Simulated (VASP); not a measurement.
# P2Ir (P2_1/c) in VASP: single point with LDA

Aim: the single point of P2Ir with LDA.

All numbers are computed with VASP 6.6.1; they aren't measurements. Logs are shortened: lines on timing, memory, paths and dates and some standing lists are left out, and cuts for length are marked.

## Step 1: The structure

It takes space group P2_1/c (No. 14, monoclinic). Conventional cell: a = 5.772 Å, b = 5.807 Å, c = 5.872 Å, α = 90.00°, β = 111.25°, γ = 90.00°. P (site symmetry 1) is surrounded by 1 P at 2.24 Å and 3 Ir at 2.40 to 2.42 Å. P (site symmetry 1) has 1 P at 2.24 Å and 3 Ir at 2.32 to 2.35 Å as nearest neighbours. Around Ir (site symmetry 1) lie 6 P at 2.32 to 2.42 Å.

The cell comes from a database or a generator and needn't be the stable form of this composition.

## Step 2: Single point, LDA, non-collinear spin, zero start, spin-orbit coupling

The input, INCAR:

```
ALGO = Normal ; EDIFF = 1E-7
ENCUT = 520 ; GGA_COMPAT = F
ISIF = 2 ; ISMEAR = 0
KPAR = 4 ; LASPH = T
LCHARG = F ; LMAXMIX = 4
LNONCOLLINEAR = T ; LORBIT = 11
LORBMOM = T ; LREAL = F
LSORBIT = T ; LWAVE = F
MAGMOM = 0 0 0 0 0 0 0 0 0 0 0 0 0 0 0 0 0 0 0 0 0 0 0 0 0 0 0 0 0 0 0 0 0 0 0 0 ; NBANDS = 98
NELM = 150 ; PREC = Accurate
SIGMA = 0.02
```

The input, KPOINTS:

```
k-points
0
Gamma
  4 4 4
```

The input, POSCAR:

```
P2Ir
1.0
    5.7723350975      0.0000000000      0.0000000000
    0.0000000000      5.8067315100      0.0000000000
   -2.1284997265      0.0000000000      5.4731408836
P Ir
8 4
Direct
    0.1571273192      0.8804480296      0.8718943387
    0.8428726808      0.3804480296      0.6281056613
    0.8428726808      0.1195519704      0.1281056613
    0.1571273192      0.6195519704      0.3718943387
    0.3349135411      0.3757459247      0.1891313279
    0.6650864589      0.8757459247      0.3108686721
    0.6650864589      0.6242540753      0.8108686721
    0.3349135411      0.1242540753      0.6891313279
    0.2720662016      0.4993536819      0.7924764188
    0.7279337984      0.9993536819      0.7075235812
    0.7279337984      0.5006463181      0.2075235812
    0.2720662016      0.0006463181      0.2924764188
```

Potentials or basis: VASP PAW LDA potentials, release 64 (P, Ir).

The run is started by

```sh
$ cat potpaw_LDA.64/P/POTCAR potpaw_LDA.64/Ir/POTCAR > POTCAR
$ mpirun -np 4 vasp_ncl > vasp.out
```

OUTCAR:

```text
EDIFF = 1E-7
   ENCUT = 520
   ISIF = 2
   ISMEAR = 0
   LASPH = T
   LNONCOLLINEAR = T
   LORBIT = 11
   LREAL = F
   LSORBIT = T
   NELM = 150
   PREC = Accurate

 ion  position               nearest neighbor table
   1  0.157  0.880  0.872-   8 2.24   9 2.40  10 2.41  12 2.42
   2  0.843  0.380  0.628-   7 2.24  10 2.40   9 2.41  11 2.42
   3  0.843  0.120  0.128-   6 2.24  11 2.40  12 2.41  10 2.42
   4  0.157  0.620  0.372-   5 2.24  12 2.40  11 2.41   9 2.42
   5  0.335  0.376  0.189-   4 2.24  12 2.32   9 2.34  11 2.35
   6  0.665  0.876  0.311-   3 2.24  11 2.32  10 2.34  12 2.35
   7  0.665  0.624  0.811-   2 2.24  10 2.32  11 2.34   9 2.35
   8  0.335  0.124  0.689-   1 2.24   9 2.32  12 2.34  10 2.35
   9  0.272  0.499  0.792-   8 2.32   5 2.34   7 2.35   1 2.40   2 2.41   4 2.42  11 2.87
  10  0.728  0.999  0.708-   7 2.32   6 2.34   8 2.35   2 2.40   1 2.41   3 2.42  12 2.87
  11  0.728  0.501  0.208-   6 2.32   7 2.34   5 2.35   3 2.40   4 2.41   2 2.42   9 2.87
  12  0.272  0.001  0.292-   5 2.32   8 2.34   6 2.35   4 2.40   3 2.41   1 2.42  10 2.87

  LATTYP: Found a simple monoclinic cell.
 ALAT       =     5.7723350975
 B/A-ratio  =     1.0059588385
 C/A-ratio  =     1.0173455872
 COS(beta)  =    -0.3624545518

  Lattice vectors:

 A1 = (   5.7723350975,   0.0000000000,   0.0000000000)
 A2 = (   0.0000000000,   5.8067315100,   0.0000000000)
 A3 = (  -2.1284997265,   0.0000000000,   5.4731408836)

Analysis of symmetry for initial positions (statically):
=====================================================================
 Subroutine PRICEL returns:
 Original cell was already a primitive cell.

 Routine SETGRP: Setting up the symmetry group for a
 simple monoclinic supercell.

 Subroutine GETGRP returns: Found  4 space group operations
 (whereof  2 operations were pure point group operations)
 out of a pool of  4 trial point group operations.

The static configuration has the point symmetry S_2 .
 The point group associated with its full space group is C_2h.

Analysis of symmetry for dynamics (positions and initial velocities):
=====================================================================
 Subroutine PRICEL returns:
 Original cell was already a primitive cell.

 Routine SETGRP: Setting up the symmetry group for a
 simple monoclinic supercell.

 Subroutine GETGRP returns: Found  4 space group operations
 (whereof  2 operations were pure point group operations)
 out of a pool of  4 trial point group operations.

The dynamic configuration has the point symmetry S_2 .
 The point group associated with its full space group is C_2h.

Analysis of structural, dynamic, and magnetic symmetry:
[... 2471 lines left out ...]
  6        -0.000   0.000  -0.000
  7         0.000   0.000   0.000
  8        -0.000   0.000  -0.000
  9         0.000  -0.000  -0.000
 10        -0.000   0.000   0.000
 11         0.000  -0.000  -0.000
 12        -0.000   0.000   0.000
 ----------------------------------------
            0.000   0.000   0.000

 Spin-Orbit-Coupling matrix elements

 Ion:    1  E_soc:     -0.0014751
 l=   1
     0.0000000    -0.0002985    -0.0003014
    -0.0002985     0.0000000    -0.0001376
    -0.0003014    -0.0001376     0.0000000
 l=   2
     0.0000000     0.0000000     0.0000000     0.0000000     0.0000000
     0.0000000     0.0000000     0.0000000     0.0000000     0.0000000
     0.0000000     0.0000000     0.0000000     0.0000000     0.0000000
     0.0000000     0.0000000     0.0000000     0.0000000     0.0000000
     0.0000000     0.0000000     0.0000000     0.0000000     0.0000000
 l=   3
     0.0000000     0.0000000     0.0000000     0.0000000     0.0000000     0.0000000     0.0000000
     0.0000000     0.0000000     0.0000000     0.0000000     0.0000000     0.0000000     0.0000000
     0.0000000     0.0000000     0.0000000     0.0000000     0.0000000     0.0000000     0.0000000
     0.0000000     0.0000000     0.0000000     0.0000000     0.0000000     0.0000000     0.0000000
[... 209 lines left out ...]
 l=   2
     0.0000000    -0.0151894     0.0000000    -0.0158262    -0.0635906
    -0.0151894     0.0000000    -0.0478128    -0.0166808    -0.0158790
     0.0000000    -0.0478128     0.0000000    -0.0476261     0.0000000
    -0.0158262    -0.0166808    -0.0476261     0.0000000    -0.0157219
    -0.0635906    -0.0158790     0.0000000    -0.0157219     0.0000000
 l=   3
     0.0000000     0.0000000     0.0000000     0.0000000     0.0000000     0.0000000     0.0000000
     0.0000000     0.0000000     0.0000000     0.0000000     0.0000000     0.0000000     0.0000000
     0.0000000     0.0000000     0.0000000     0.0000000     0.0000000     0.0000000     0.0000000
     0.0000000     0.0000000     0.0000000     0.0000000     0.0000000     0.0000000     0.0000000
     0.0000000     0.0000000     0.0000000     0.0000000     0.0000000     0.0000000     0.0000000
     0.0000000     0.0000000     0.0000000     0.0000000     0.0000000     0.0000000     0.0000000
     0.0000000     0.0000000     0.0000000     0.0000000     0.0000000     0.0000000     0.0000000

 total charge

# of ion       s       p       d       tot
------------------------------------------
    1        1.034   1.408   0.000   2.442
    2        1.034   1.408   0.000   2.442
    3        1.034   1.408   0.000   2.442
    4        1.034   1.408   0.000   2.442
    5        1.039   1.426   0.000   2.465
    6        1.039   1.426   0.000   2.465
    7        1.039   1.426   0.000   2.465
    8        1.039   1.426   0.000   2.465
    9        0.705   0.888   7.167   8.761
   10        0.705   0.888   7.167   8.761
   11        0.705   0.888   7.167   8.761
   12        0.705   0.888   7.167   8.761
--------------------------------------------------
tot         11.111  14.892  28.669  54.672

 magnetization (x)

# of ion       s       p       d       tot
------------------------------------------
    1        0.000   0.000   0.000   0.000
    2       -0.000  -0.000   0.000  -0.000
    3        0.000   0.000   0.000   0.000
    4       -0.000  -0.000   0.000  -0.000
    5       -0.000  -0.000   0.000  -0.000
    6        0.000   0.000   0.000   0.000
    7       -0.000  -0.000   0.000  -0.000
    8        0.000   0.000   0.000   0.000
    9       -0.000  -0.000   0.000   0.000
   10        0.000   0.000  -0.000  -0.000
   11       -0.000  -0.000   0.000   0.000
   12        0.000   0.000  -0.000  -0.000
--------------------------------------------------
tot          0.000  -0.000   0.000   0.000

 magnetization (y)

# of ion       s       p       d       tot
------------------------------------------
    1       -0.000  -0.000   0.000  -0.000
    2       -0.000  -0.000   0.000  -0.000
    3       -0.000  -0.000   0.000  -0.000
    4       -0.000  -0.000   0.000  -0.000
    5       -0.000  -0.000   0.000  -0.000
    6       -0.000  -0.000   0.000  -0.000
    7       -0.000  -0.000   0.000  -0.000
    8       -0.000  -0.000   0.000  -0.000
    9       -0.000  -0.000   0.000   0.000
   10       -0.000  -0.000   0.000   0.000
   11       -0.000  -0.000   0.000   0.000
   12       -0.000  -0.000   0.000   0.000
--------------------------------------------------
tot         -0.000  -0.000   0.000  -0.000

 magnetization (z)

# of ion       s       p       d       tot
------------------------------------------
    1        0.000   0.000   0.000   0.000
    2       -0.000  -0.000   0.000  -0.000
    3        0.000   0.000   0.000   0.000
    4       -0.000  -0.000   0.000  -0.000
    5       -0.000  -0.000   0.000  -0.000
    6        0.000   0.000   0.000   0.000
    7       -0.000  -0.000   0.000  -0.000
    8        0.000   0.000   0.000   0.000
    9        0.000  -0.000   0.000   0.000
   10       -0.000   0.000  -0.000  -0.000
   11        0.000  -0.000   0.000   0.000
   12       -0.000   0.000  -0.000  -0.000
--------------------------------------------------
tot          0.000   0.000   0.000   0.000
```

It took 7.1 min on 4 MPI ranks of Intel Xeon Platinum 8259CL at 2.50GHz (Skylake/Cascade Lake), shared host; peak memory 1 GiB.

Results:

```yaml
Free_energy: -100.6587 eV
Pressure: -5.2 GPa
Largest_force: 0.056 eV/Å
Net_moment: 0.00 μB per cell
Valence_electrons_inside_the_program's_atomic_spheres: P 2.44, 2.46; Ir 8.76
```

Forces on the atoms (eV/Å):
```
P    0.025  0.032 -0.038
P   -0.025  0.032  0.038
P   -0.025 -0.032  0.038
P    0.025 -0.032 -0.038
P   -0.013  0.040 -0.001
P    0.013  0.040  0.001
P    0.013 -0.040  0.001
P   -0.013 -0.040 -0.001
Ir  -0.012  0.003 -0.039
Ir   0.012  0.003  0.039
Ir   0.012 -0.003  0.039
Ir  -0.012 -0.003 -0.039
```

Moments on the atoms (μB; x, y, z):
```
P   0.00 0.00 0.00
P   0.00 0.00 0.00
P   0.00 0.00 0.00
P   0.00 0.00 0.00
P   0.00 0.00 0.00
P   0.00 0.00 0.00
P   0.00 0.00 0.00
P   0.00 0.00 0.00
Ir  0.00 0.00 0.00
Ir  0.00 0.00 0.00
Ir  0.00 0.00 0.00
Ir  0.00 0.00 0.00
```
